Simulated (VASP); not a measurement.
# Mg15Au8 (a cell with a defect) in VASP: further runs, part 2 of 2

VASP 6.6.1.

## Step 5: Single point, PBE

Contents of INCAR:

```
SYSTEM = Mg15Au8
ALGO = Fast ; EDIFF = 1E-6
ENCUT = 520 ; GGA = PE
ISIF = 2 ; ISMEAR = 0
LASPH = .True. ; LCHARG = .True.
LELF = .True. ; LREAL = Auto
LVHAR = .True. ; LWAVE = .False.
NBANDS = 76 ; NELM = 100
PREC = Accurate ; SIGMA = 0.1
```

Contents of KPOINTS:

```
k-points
0
Gamma
  2 2 2
  0 0 0
```

Contents of POSCAR:

```
Mg15Au8
1.0
    6.0662320000      0.0000000000      0.0000000000
    0.0000000000      8.9693720000      0.0000000000
    0.0000000000      0.0000000000      8.1914970000
Mg Au
15 8
Direct
    0.8278359614      0.1209186106      0.0413171121
    0.7551402584      0.3507149664      0.5915015290
    0.2764851394      0.1284610561      0.4413188456
    0.1593620224      0.3687705226      0.9196894048
    0.4546537290      0.1281507780      0.7833121345
    0.0171144130      0.3749979374      0.2776774502
    0.8336252224     -0.0570364347      0.6134719942
    0.5169437964      0.3745040344      0.2331391930
    0.8146117722      0.6289102515      0.0848755728
    0.2904402601      0.6260642328      0.4151978570
    0.1732896137      0.8807350169      0.9235877154
    0.4856865019      0.6218467692      0.7582046359
    0.0240350188      0.8775271000      0.2836060368
    0.9848446284      0.6317719903      0.7192924566
    0.5239882022      0.8779445205      0.2405805679
    0.2777885844      0.1260316776      0.1092434020
    0.2512139331      0.3844514421      0.5985175848
    0.7450570634      0.1282137702      0.3667039126
    0.6958250196      0.3827936895      0.9166903192
    0.2805192746      0.6243768237      0.0836618752
    0.2867048276      0.8710412502      0.6012999822
    0.7596803090      0.6318730007      0.4224696658
    0.6858603496      0.8651427324      0.9060922564
```

Potentials or basis: VASP PAW PBE potentials, release 64 (Mg, Au).

On the command line:

```sh
> cat potpaw_PBE.64/Mg/POTCAR potpaw_PBE.64/Au/POTCAR > POTCAR
> mpirun -np 1 vasp_std > vasp.out
```

OUTCAR:

```text
SYSTEM = Mg15Au8
   EDIFF = 1E-6
   ENCUT = 520
   GGA = PE
   ISIF = 2
   ISMEAR = 0
   LASPH = .True.
   LREAL = Auto
   NELM = 100
   PREC = Accurate

 ion  position               nearest neighbor table
   1  0.828  0.121  0.041-  19 2.68  23 2.69  18 2.71  16 2.79   5 3.10  11 3.16   4 3.16  13 3.18
                             6 3.20  15 3.29   8 3.35  16 3.38
   2  0.755  0.351  0.592-  19 2.70  18 2.72  22 2.88  17 3.03   6 3.03  14 3.06  17 3.07   5 3.13
                            12 3.23   8 3.28   4 3.64
   3  0.276  0.128  0.441-  17 2.64  21 2.66  16 2.72  18 2.91   5 3.00  13 3.01   6 3.03   8 3.15
                            15 3.16  18 3.28   7 3.46
   4  0.159  0.369  0.920-  17 2.69  20 2.76  16 2.77  19 2.81   5 3.02   6 3.06  14 3.06   1 3.16
                            19 3.26  12 3.29   8 3.36   9 3.41   2 3.64
[... 863 lines left out ...]
 -----------------------------------------------------------------------------
  energy-cutoff  :      520.00
  volume of cell :      445.70
      direct lattice vectors                 reciprocal lattice vectors
     6.066232000  0.000000000  0.000000000     0.164846976  0.000000000  0.000000000
     0.000000000  8.969372000  0.000000000     0.000000000  0.111490526  0.000000000
     0.000000000  0.000000000  8.191497000     0.000000000  0.000000000  0.122077808

 POSITION                                       TOTAL-FORCE (eV/Angst)
 -----------------------------------------------------------------------------------
      5.02184      1.08456      0.33845         0.000366      0.003759     -0.008312
      4.58086      3.14569      4.84528         0.025345     -0.003923      0.011806
      1.67722      1.15221      3.61506        -0.000274     -0.011077      0.023265
      0.96673      3.30764      7.53363         0.030140      0.018732     -0.000217
      2.75803      1.14943      6.41650         0.007514     -0.001249      0.009873
      0.10382      3.36350      2.27459        -0.004134     -0.003788      0.022706
[... 15 lines left out ...]
      4.60840      5.66750      3.46066        -0.000387      0.014522      0.026449
      4.16059      7.75979      7.42225        -0.000141      0.034100      0.022192
 -----------------------------------------------------------------------------------
    total drift:                               -0.004148      0.000958      0.001904

  FREE ENERGIE OF THE ION-ELECTRON SYSTEM (eV)
  ---------------------------------------------------
  free  energy   TOTEN  =       -60.0744997167 eV

  energy  without entropy=      -60.0441709535  energy(sigma->0) =      -60.05933534
```

stdout:

```text
POSCAR found type information on POSCAR MgAu
 POSCAR found :  2 types and      23 ions
 scaLAPACK will be used
 LDA part: xc-table for (Slater+PW92), standard interpolation
 POSCAR, INCAR and KPOINTS ok, starting setup
 FFT: planning ... GRIDC
 FFT: planning ... GRID_SOFT
 FFT: planning ... GRID
 WAVECAR not read
 entering main loop
```

Wall time 5.7 min (1 thread of Intel Xeon Platinum 8488C (Sapphire Rapids), shared host); peak memory 0.56 GiB.

Results:

```
Free energy            : -60.0745 eV
Pressure               : 1.0 GPa
Largest force          : 0.148 eV/Å
Band gap on the k mesh : none (metal or under the smearing width)
```

Forces on the atoms (eV/Å):
```
Mg   0.000  0.004 -0.008
Mg   0.025 -0.004  0.012
Mg   0.000 -0.011  0.023
Mg   0.030  0.019  0.000
Mg   0.008 -0.001  0.010
Mg  -0.004 -0.004  0.023
Mg  -0.092 -0.104 -0.052
Mg   0.008  0.013 -0.006
Mg   0.002 -0.016  0.020
Mg  -0.013  0.006 -0.013
Mg  -0.002  0.014 -0.026
Mg   0.025  0.001 -0.008
Mg   0.010  0.040 -0.018
Mg   0.028 -0.031  0.005
Mg  -0.004  0.001 -0.001
Au  -0.018  0.000  0.015
Au   0.001 -0.002 -0.009
Au   0.028  0.012  0.017
Au  -0.003  0.007 -0.016
Au  -0.001  0.004 -0.013
Au  -0.027  0.003 -0.003
Au   0.000  0.015  0.026
Au   0.000  0.034  0.022
```

Stress tensor (GPa, compression positive):
```
-0.65 -0.10 -0.11
-0.10  1.74 -0.10
-0.11 -0.10  2.06
```

Caveat: the k mesh is coarse (spacing up to 0.52 Å⁻¹), so the values aren't converged. The run has no spin-orbit coupling, so splittings on Au are missing.

## Step 6: Single point, PBE

Contents of INCAR:

```
SYSTEM = Mg15Au8
ALGO = Fast
EDIFF = 1E-6
ENCUT = 520
GGA = PE
ISIF = 2
ISMEAR = 0
LASPH = .TRUE.
LCHARG = .FALSE.
LREAL = Auto
LWAVE = .FALSE.
NBANDS = 76
NELM = 60
PREC = Accurate
SIGMA = 0.1
```

Contents of KPOINTS:

```
k-points
0
G
  2 2 2
  0 0 0
```

Contents of POSCAR:

```
Mg15Au8
1.0
    6.0662320000      0.0000000000      0.0000000000
    0.0000000000      8.9693720000      0.0000000000
    0.0000000000      0.0000000000      8.1914970000
Mg Au
15 8
Direct
    0.8218427848      0.1254069962      0.0465035878
    0.7896481704      0.3443306845      0.5966493060
    0.2406030630      0.1254263955      0.4440492379
    0.1692655342      0.3630782623      0.9154387776
    0.4693420891      0.1254260610      0.7741260236
    0.0128183360      0.3727943272      0.2705056231
    0.7897569694     -0.0934151243      0.5966723787
    0.5126102991      0.3743089260      0.2417809590
    0.8049116816      0.6254317471      0.0872454693
    0.2697122365      0.6254253921      0.4083210920
    0.1692056947      0.8878152227      0.9154314529
    0.4966778389      0.6254102294      0.7511700242
    0.0128250947      0.8780907961      0.2705105062
    0.9973891536      0.6254124592      0.7287118582
    0.5126313995      0.8765744135      0.2418338187
    0.2794878270      0.1254337539      0.1102835050
    0.2751296027      0.3834655314      0.5950439828
    0.7360333400      0.1254492511      0.3732184728
    0.6916275210      0.3829202312      0.9144372512
    0.2738939098      0.6254557175      0.0740282271
    0.2751643854      0.8673884861      0.5950484997
    0.7573030507      0.6254589507      0.4270341551
    0.6915175681      0.8679263164      0.9144407915
```

Potentials or basis: VASP PAW PBE potentials, release 64 (Mg, Au).

On the command line:

```sh
> cat potpaw_PBE.64/Mg/POTCAR potpaw_PBE.64/Au/POTCAR > POTCAR
> mpirun -np 1 vasp_std > vasp.out
```

It took 5.3 min on 1 thread of Intel Xeon Platinum 8488C (Sapphire Rapids), shared host; peak memory 0.56 GiB.

Results (log left out):

```yaml
Free_energy: -60.1388 eV
Pressure: 0.7 GPa
Largest_force: 0.009 eV/Å
Band_gap_on_the_k_mesh: none (metal or under the smearing width)
```

Forces in eV/Å, atoms in the order of the input:
```
Mg  -0.001  0.002  0.003
Mg  -0.002  0.002  0.003
Mg   0.003  0.000  0.000
Mg   0.003  0.003  0.001
Mg   0.001  0.000  0.003
Mg  -0.001 -0.004 -0.002
Mg  -0.003 -0.003  0.002
Mg   0.001 -0.007 -0.002
Mg  -0.002  0.001 -0.004
Mg   0.002  0.000  0.002
Mg   0.002 -0.004  0.001
Mg   0.001  0.000  0.002
Mg  -0.002  0.002 -0.001
Mg  -0.001  0.001 -0.001
Mg   0.000  0.006 -0.003
Au  -0.007 -0.001  0.000
Au  -0.006 -0.002  0.001
Au   0.006 -0.001  0.001
Au   0.008 -0.001 -0.004
Au  -0.006  0.000  0.005
Au  -0.005  0.005  0.002
Au   0.001 -0.001 -0.004
Au   0.008  0.000 -0.004
```

Stress tensor (GPa, compression positive):
```
-1.16  0.00  0.08
 0.00  2.05  0.00
 0.08  0.00  1.31
```

Levels at points of the mesh, in eV from the Fermi level:
```
           k point  band 57  band 58  band 59  band 60  band 61  band 62
(0.00, 0.00, 0.00)    -0.52    -0.28    -0.25     0.58     0.79     0.89
(0.50, 0.00, 0.00)    -1.07    -0.86     0.89     1.20     1.83     2.16
(0.00, 0.50, 0.00)    -0.37    -0.35    -0.33    -0.28     0.04     0.47
(0.50, 0.50, 0.00)    -0.11    -0.08     0.05     0.12     0.83     0.92
(0.00, 0.00, 0.50)    -0.88    -0.62    -0.24    -0.23     0.34     0.66
(0.50, 0.00, 0.50)     0.41     0.43     0.64     0.87     1.51     1.55
(0.00, 0.50, 0.50)    -1.25    -1.10    -0.81    -0.79     0.98     1.10
(0.50, 0.50, 0.50)    -0.35    -0.19    -0.10    -0.09    -0.01     0.04
```

Caveat: the k mesh is coarse (spacing up to 0.52 Å⁻¹), so the values aren't converged. Spin-orbit coupling is left out, which matters for the levels of Au.
